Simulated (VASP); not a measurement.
# KAlP4H4O14 (P-1) in VASP: electric field gradients with r2SCAN

Aim: the electric field gradients of KAlP4H4O14 with r2SCAN.

Everything below comes from runs of VASP 6.6.1. Logs are shortened: lines on timing, memory, paths and dates and some standing lists are left out, and cuts for length are marked.

## (1) The cell of the first run

The typed cell holds 24 atoms: a = 4.956 Å, b = 7.558 Å, c = 7.870 Å, α = 81.68°, β = 83.66°, γ = 73.92°.

## (2) Electric field gradients, r2SCAN

POSCAR reads:

```
KAlP4H4O14
1.0
    4.9559000000      0.0000000000      0.0000000000
    2.0937600000      7.2625260000      0.0000000000
    0.8692870000      0.9342590000      7.7657650000
K Al H P O
1 1 4 4 14
Direct
    0.0000000000      0.0000000000      0.0000000000
    0.0000000000      0.5000000000      0.0000000000
    0.1275910000      0.7822740000      0.4107260000
    0.8724090000      0.2177260000      0.5892740000
    0.3137910000      0.9980050000      0.6215090000
    0.6862090000      0.0019950000      0.3784910000
    0.4194500000      0.6046630000      0.2251530000
    0.5805500000      0.3953370000      0.7748470000
    0.3131030000      0.2363370000      0.3160300000
    0.6868970000      0.7636630000      0.6839700000
    0.1657530000      0.1646820000      0.4781320000
    0.8342470000      0.8353180000      0.5218680000
    0.1617220000      0.2800400000      0.1511930000
    0.8382780000      0.7199600000      0.8488070000
    0.2397850000      0.6280910000      0.0738660000
    0.7602150000      0.3719090000      0.9261340000
    0.3789670000      0.4260460000      0.3538570000
    0.6210330000      0.5739540000      0.6461430000
    0.2724950000      0.4116170000      0.8219960000
    0.7275050000      0.5883830000      0.1780040000
    0.3075290000      0.7727030000      0.3320010000
    0.6924710000      0.2272970000      0.6679990000
    0.3901980000      0.9025170000      0.7217040000
    0.6098020000      0.0974830000      0.2782960000
```

INCAR.step1 reads:

```
ALGO = Normal
EDIFF = 1E-5
ENCUT = 910
GGA = PE
GGA_COMPAT = F
ISMEAR = -1
LASPH = T
LCHARG = F
LREAL = Auto
LWAVE = T
NBANDS = 78
NELM = 120
PREC = Accurate
SIGMA = 0.02
```

INCAR.step2 reads:

```
ALGO = Normal
EDIFF = 1E-7
ENCUT = 910
GGA_COMPAT = F
ISIF = 2
ISMEAR = -1
ISTART = 1
LASPH = T
LCHARG = F
LEFG = T
LMIXTAU = T
LREAL = Auto
LWAVE = F
METAGGA = R2SCAN
NBANDS = 78
NELM = 120
PREC = Accurate
SIGMA = 0.02
```

KPOINTS reads:

```
k-points
0
Gamma
  5 3 3
```

Potentials or basis: VASP PAW PBE potentials, release 64 (K_sv, Al, H_h, P, O_h).

Started as:

```
$ cat potpaw_PBE.64/K_sv/POTCAR potpaw_PBE.64/Al/POTCAR potpaw_PBE.64/H_h/POTCAR potpaw_PBE.64/P/POTCAR potpaw_PBE.64/O_h/POTCAR > POTCAR
$ cp INCAR.step1 INCAR
$ mpirun -np 1 vasp_std > vasp.out
$ cp INCAR.step2 INCAR
$ mpirun -np 1 vasp_std > vasp.out
```

OUTCAR:

```text
EDIFF = 1E-7
   ENCUT = 910
   ISIF = 2
   ISMEAR = -1
   ISTART = 1
   LASPH = T
   LREAL = Auto
   METAGGA = R2SCAN
   NELM = 120
   PREC = Accurate

 ion  position               nearest neighbor table
   1  0.000  0.000  0.000-
   2  0.000  0.500  0.000-  19 1.89  20 1.89  15 1.91  16 1.91  13 1.93  14 1.93
   3  0.128  0.782  0.411-  21 1.02
   4  0.872  0.218  0.589-  22 1.02
   5  0.314  0.998  0.622-  23 1.02
   6  0.686  0.002  0.378-  24 1.02
   7  0.419  0.605  0.225-  20 1.51  15 1.53  21 1.56  17 1.61   9 2.95
   8  0.581  0.395  0.775-  19 1.51  16 1.53  22 1.56  18 1.61  10 2.95
   9  0.313  0.236  0.316-  11 1.51  13 1.52  24 1.58  17 1.63   7 2.95
  10  0.687  0.764  0.684-  12 1.51  14 1.52  23 1.58  18 1.63   8 2.95
  11  0.166  0.165  0.478-   9 1.51
  12  0.834  0.835  0.522-  10 1.51
  13  0.162  0.280  0.151-   9 1.52   2 1.93
  14  0.838  0.720  0.849-  10 1.52   2 1.93
  15  0.240  0.628  0.074-   7 1.53   2 1.91
  16  0.760  0.372  0.926-   8 1.53   2 1.91
  17  0.379  0.426  0.354-   7 1.61   9 1.63
  18  0.621  0.574  0.646-   8 1.61  10 1.63
  19  0.272  0.412  0.822-   8 1.51   2 1.89
  20  0.728  0.588  0.178-   7 1.51   2 1.89
  21  0.308  0.773  0.332-   3 1.02   7 1.56
  22  0.692  0.227  0.668-   4 1.02   8 1.56
  23  0.390  0.903  0.722-   5 1.02  10 1.58
  24  0.610  0.097  0.278-   6 1.02   9 1.58

  LATTYP: Found a triclinic cell.
 ALAT       =    10.1213630513
 B/A-ratio  =     0.4896474887
 C/A-ratio  =     1.7093061614
 COS(alpha) =     0.0058326032
 COS(beta)  =     0.6452424873
 COS(gamma) =     0.6965129068

  Lattice vectors:

 A1 = (  -7.0496600000,  -7.2625260000,   0.0000000000)
 A2 = (  -4.9559000000,   0.0000000000,   0.0000000000)
 A3 = (  -0.1009070000, -15.4593110000,  -7.7657650000)

Analysis of symmetry for initial positions (statically):
=====================================================================
 Subroutine PRICEL returns:
 Original cell was already a primitive cell.

 Routine SETGRP: Setting up the symmetry group for a
 triclinic supercell.

 Subroutine GETGRP returns: Found  2 space group operations
 (whereof  2 operations were pure point group operations)
 out of a pool of  2 trial point group operations.

The static configuration has the point symmetry S_2 .

Analysis of symmetry for dynamics (positions and initial velocities):
=====================================================================
 Subroutine PRICEL returns:
 Original cell was already a primitive cell.

 Routine SETGRP: Setting up the symmetry group for a
 triclinic supercell.

 Subroutine GETGRP returns: Found  2 space group operations
 (whereof  2 operations were pure point group operations)
 out of a pool of  2 trial point group operations.

The dynamic configuration has the point symmetry S_2 .

 Subroutine INISYM returns: Found  2 space group operations
 (whereof  2 operations are pure point group operations),
 and found     1 'primitive' translations

----------------------------------------------------------------------------------------

                                     Primitive cell

  volume of cell :     279.5082

  direct lattice vectors                    reciprocal lattice vectors
     4.955900000  0.000000000  0.000000000     0.201779697 -0.058172357 -0.015588473
     2.093760000  7.262526000  0.000000000     0.000000000  0.137693139 -0.016565149
     0.869287000  0.934259000  7.765765000     0.000000000  0.000000000  0.128770314

  length of vectors
     4.955900000  7.558314285  7.869917776     0.210575568  0.138685993  0.128770314

  position of ions in fractional coordinates (direct lattice)
     0.000000000  0.000000000  0.000000000
     1.000000000  0.500000000  0.000000000
     0.127591000  0.782274000  0.410726000
[... 120 lines left out ...]
   EDIFFG = 0.1E-05   stopping-criterion for IOM
   NSW    =      0    number of steps for IOM
   IBRION =     -1    ionic relax: 0-MD 1-quasi-New 2-CG
   NFREE  =      0    steps in history (QN), initial steepest desc. (CG)
   ISIF   =      2    stress and relaxation
   ISYM   =      2    0-nonsym 1-usesym 2-fastsym
   POTIM  = 0.5000    time-step for ionic-motion
   TEBEG  =    0.0;   TEEND  =   0.0 temperature during run
   PSTRESS=    0.0 pullay stress
   NELECT =     120.0000    total number of electrons
   NUPDOWN=      -1.0000    fix difference up-down
   EMIN   =  10.00;   EMAX   =-10.00  energy-range for DOS
   EFERMI =   0.00;   METHOD = LEGACY
   ISMEAR =    -1;   SIGMA  =   0.02  broadening in eV -4-tet -1-fermi 0-gaus
   EFERMI_NEDOS =   21; number of points for ismear=-14 and -15
   IALGO  =     38    algorithm
   IMIX   =      4    mixing-type and parameters
     AMIX     =   0.40;   BMIX     =  1.00
     AMIX_MAG =   1.60;   BMIX_MAG =  1.00
  volume/ion in A,a.u.               =      11.65        78.59
  Fermi-wavevector in a.u.,A,eV,Ry     =   1.235010  2.333830 20.752277  1.525249
  Thomas-Fermi vector in A             =   2.369677
   LORBIT       =      0    0 simple, 1 ext, 2 COOP (PROOUT), +10 PAW based schemes
   METAGGA = R2SCAN    functional components
   LHFCALC =     F    Hartree Fock is set to
   AEXX    =    0.0000 exact exchange contribution
   IVDW    =     0    specifies the selected vdW correction
   LEPSILON=     F    determine dielectric tensor
   LRPA    =     F    only Hartree local field effects (RPA)
 non-spin polarized calculation
  energy-cutoff  :      910.00
  volume of cell :      279.51
 maximum number of plane-waves:     17461
 NGX is ok and might be reduce to    50
   NGX = 25   NGY = 37   NGZ = 39

 number of electron     119.9999993 magnetization

 Free energy of the ion-electron system (eV)
  ---------------------------------------------------
  ext. energy  EPLUGINS =         0.00000000
  ---------------------------------------------------
  free energy    TOTEN  =      -199.97228778 eV

  energy without entropy =     -199.97228778  energy(sigma->0) =     -199.97228778

 E-fermi :   0.7438     XC(G=0):  -9.5282

 val. band max:        0.2283863899   @ k =   0.2000   0.3333  -0.0000
 cond. band min:       6.5449851291   @ k =   0.0000   0.0000   0.0000
 fundamental gap:      6.3165987392
 Fermi energy:         0.7437521249

 k-point     1 :       0.0000    0.0000    0.0000
  band No.  band energies     occupation
      1     -27.7566      2.00000
      2     -21.8594      2.00000
      3     -21.6368      2.00000
      4     -20.6884      2.00000
      5     -20.6659      2.00000
      6     -19.6630      2.00000
[... 1714 lines left out ...]
     71      10.7671      0.00000
     72      10.8651      0.00000
 [bands above 72 left out]

------------------------ aborting loop because EDIFF is reached ----------------------------------------

  FORCE on cell =-STRESS in cart. coord.  units (eV):
  Direction    XX          YY          ZZ          XY          YZ          ZX
  --------------------------------------------------------------------------------------
  -------------------------------------------------------------------------------------
  Total      -11.0587990     -9.7979639    -11.4293258      0.4686093      0.6366267     -0.3352647
  in kB      -63.3904843    -56.1632119    -65.5143924      2.6861296      3.6492275     -1.9217811
  external PRESSURE =     -61.6893628 kB  Pullay stress =       0.0000000 kB

 VOLUME and BASIS-vectors are now :
 -----------------------------------------------------------------------------
  energy-cutoff  :      910.00
  volume of cell :      279.51
      direct lattice vectors                 reciprocal lattice vectors
     4.955900000  0.000000000  0.000000000     0.201779697 -0.058172357 -0.015588473
     2.093760000  7.262526000  0.000000000     0.000000000  0.137693139 -0.016565149
     0.869287000  0.934259000  7.765765000     0.000000000  0.000000000  0.128770314

 POSITION                                       TOTAL-FORCE (eV/Angst)
 -----------------------------------------------------------------------------------
      0.00000      0.00000      0.00000         0.000000      0.000000      0.000000
      1.04688      3.63126      0.00000         0.000000      0.000000      0.000000
      2.62726      6.06501      3.18960         0.245579     -0.153744     -0.214187
      5.29169      2.13178      4.57616        -0.245579      0.153744      0.214187
      4.18497      7.82869      4.82649         0.214035     -0.274452      0.224691
      3.73398      0.36810      2.93927        -0.214035      0.274452     -0.224691
[... 16 lines left out ...]
      4.45080      7.22881      5.60458         0.321109     -0.188224     -0.450379
      3.46814      0.96797      2.16118        -0.321109      0.188224      0.450379
 -----------------------------------------------------------------------------------
    total drift:                                0.000000      0.000000      0.000000

  FREE ENERGIE OF THE ION-ELECTRON SYSTEM (eV)
  ---------------------------------------------------
  free  energy   TOTEN  =      -199.9722877769 eV

  energy  without entropy=     -199.9722877769  energy(sigma->0) =     -199.97228778

 Electric field gradients (V/A^2)
---------------------------------------------------------------------
 ion       V_xx      V_yy      V_zz      V_xy      V_xz      V_yz
---------------------------------------------------------------------
   1      19.334   -26.184     6.850     4.006     5.839   -10.735
   2      -4.059     5.799    -1.740     2.319     1.169    -4.050
   3       9.557    -9.689     0.132    -3.133   -16.092     3.067
   4       9.557    -9.689     0.132    -3.133   -16.092     3.067
   5      -8.884    -0.336     9.220    -6.877     5.745   -15.122
   6      -8.884    -0.336     9.220    -6.877     5.745   -15.122
[... 16 lines left out ...]
  23     -13.656    21.286    -7.631  -105.643     7.849   -44.666
  24     -13.656    21.286    -7.631  -105.643     7.849   -44.666
---------------------------------------------------------------------

 Electric field gradients after diagonalization (V/A^2)
 (convention: |V_zz| > |V_xx| > |V_yy|)
----------------------------------------------------------------------
 ion       V_xx      V_yy      V_zz     asymmetry (V_yy - V_xx)/ V_zz
----------------------------------------------------------------------
   1      21.641     8.345   -29.986       0.443
   2      -5.917    -1.885     7.802       0.517
   3     -12.102   -10.102    22.204       0.090
   4     -12.102   -10.102    22.204       0.090
   5     -13.428    -9.278    22.706       0.183
   6     -13.428    -9.278    22.706       0.183
[... 16 lines left out ...]
  23    -108.831   -14.016   122.847       0.772
  24    -108.831   -14.016   122.847       0.772
----------------------------------------------------------------------

           NMR quadrupolar parameters

 Cq : quadrupolar parameter    Cq=e*Q*V_zz/h
 eta: asymmetry parameters     (V_yy - V_xx)/ V_zz
 Q  : nuclear electric quadrupole moment in mb (millibarn)
----------------------------------------------------------------------
 ion       Cq(MHz)       eta       Q (mb)
----------------------------------------------------------------------
   1      -0.073       0.443       1.000
   2       0.019       0.517       1.000
   3       0.054       0.090       1.000
   4       0.054       0.090       1.000
   5       0.055       0.183       1.000
   6       0.055       0.183       1.000
[... 16 lines left out ...]
  23       0.297       0.772       1.000
  24       0.297       0.772       1.000
----------------------------------------------------------------------
```

Wall time 67 min (1 thread of Intel Xeon 6975P-C (Granite Rapids), shared host); peak memory 1.2 GiB.

Results:

```yaml
Free_energy: -199.9723 eV
Pressure: -6.2 GPa
Largest_force: 0.750 eV/Å
Band_gap_on_the_k_mesh: 6.32 eV (least direct gap 6.38 eV)
Largest_electric_field_gradient_by_atom: K -30.0; Al +7.8; H +22.2, +22.7 (each value once); P +52.7, +59.1 (each value once); O +93.7, +101.3, +100.7, +136.1, +101.0, +121.7, +122.8 (each value once) V/Å²
```

Forces on the atoms (eV/Å):
```
K    0.000  0.000  0.000
Al   0.000  0.000  0.000
H    0.246 -0.154 -0.214
H   -0.246  0.154  0.214
H    0.214 -0.274  0.225
H   -0.214  0.274 -0.225
P   -0.190 -0.123 -0.191
P    0.190  0.123  0.191
P   -0.099 -0.035 -0.046
P    0.099  0.035  0.046
O    0.355  0.189 -0.585
O   -0.355 -0.189  0.585
O    0.414  0.084  0.620
O   -0.414 -0.084 -0.620
O    0.356 -0.107  0.558
O   -0.356  0.107 -0.558
O   -0.116 -0.066 -0.436
O    0.116  0.066  0.436
O    0.683 -0.030 -0.066
O   -0.683  0.030  0.066
O   -0.327 -0.489 -0.047
O    0.327  0.489  0.047
O    0.321 -0.188 -0.450
O   -0.321  0.188  0.450
```

Stress tensor (GPa, compression positive):
```
-6.34  0.27 -0.19
 0.27 -5.62  0.36
-0.19  0.36 -6.55
```

Levels at points of the mesh, in eV from the valence-band top:
```csv
k point,band 57,band 58,band 59,band 60,band 61,band 62,band 63,band 64
"(0.00, 0.00, 0.00)",-0.33,-0.28,-0.15,-0.07,6.32,8.61,9.00,9.27
```

Electric field gradients, principal values (V/Å²):
| atom | least | middle | greatest (by size) |
| --- | --- | --- | --- |
| 1 K | 8.345 | 21.641 | -29.986 |
| 2 Al | -1.885 | -5.917 | 7.802 |
| 3 H | -10.102 | -12.102 | 22.204 |
| 4 H | -10.102 | -12.102 | 22.204 |
| 5 H | -9.278 | -13.428 | 22.706 |
| 6 H | -9.278 | -13.428 | 22.706 |
| 7 P | -7.614 | -45.122 | 52.737 |
| 8 P | -7.614 | -45.122 | 52.737 |
| 9 P | -0.124 | -58.938 | 59.062 |
| 10 P | -0.124 | -58.938 | 59.062 |
| 11 O | -32.062 | -61.604 | 93.666 |
| 12 O | -32.062 | -61.604 | 93.666 |
| 13 O | -36.473 | -64.812 | 101.285 |
| 14 O | -36.473 | -64.812 | 101.285 |
| 15 O | -35.171 | -65.548 | 100.719 |
| 16 O | -35.171 | -65.548 | 100.719 |
| 17 O | -39.655 | -96.453 | 136.108 |
| 18 O | -39.655 | -96.453 | 136.108 |
| 19 O | -46.857 | -54.123 | 100.980 |
| 20 O | -46.857 | -54.123 | 100.980 |
| 21 O | -18.596 | -103.104 | 121.699 |
| 22 O | -18.596 | -103.104 | 121.699 |
| 23 O | -14.016 | -108.831 | 122.847 |
| 24 O | -14.016 | -108.831 | 122.847 |

Caveat: the cell stands under tension; without QUAD_EFG the Cq values of the log hold for a quadrupole moment of 1 mb, not for the nuclei; the PAW data sets were made with another functional, which shifts forces and pressure a little. A k mesh can miss the band edges.
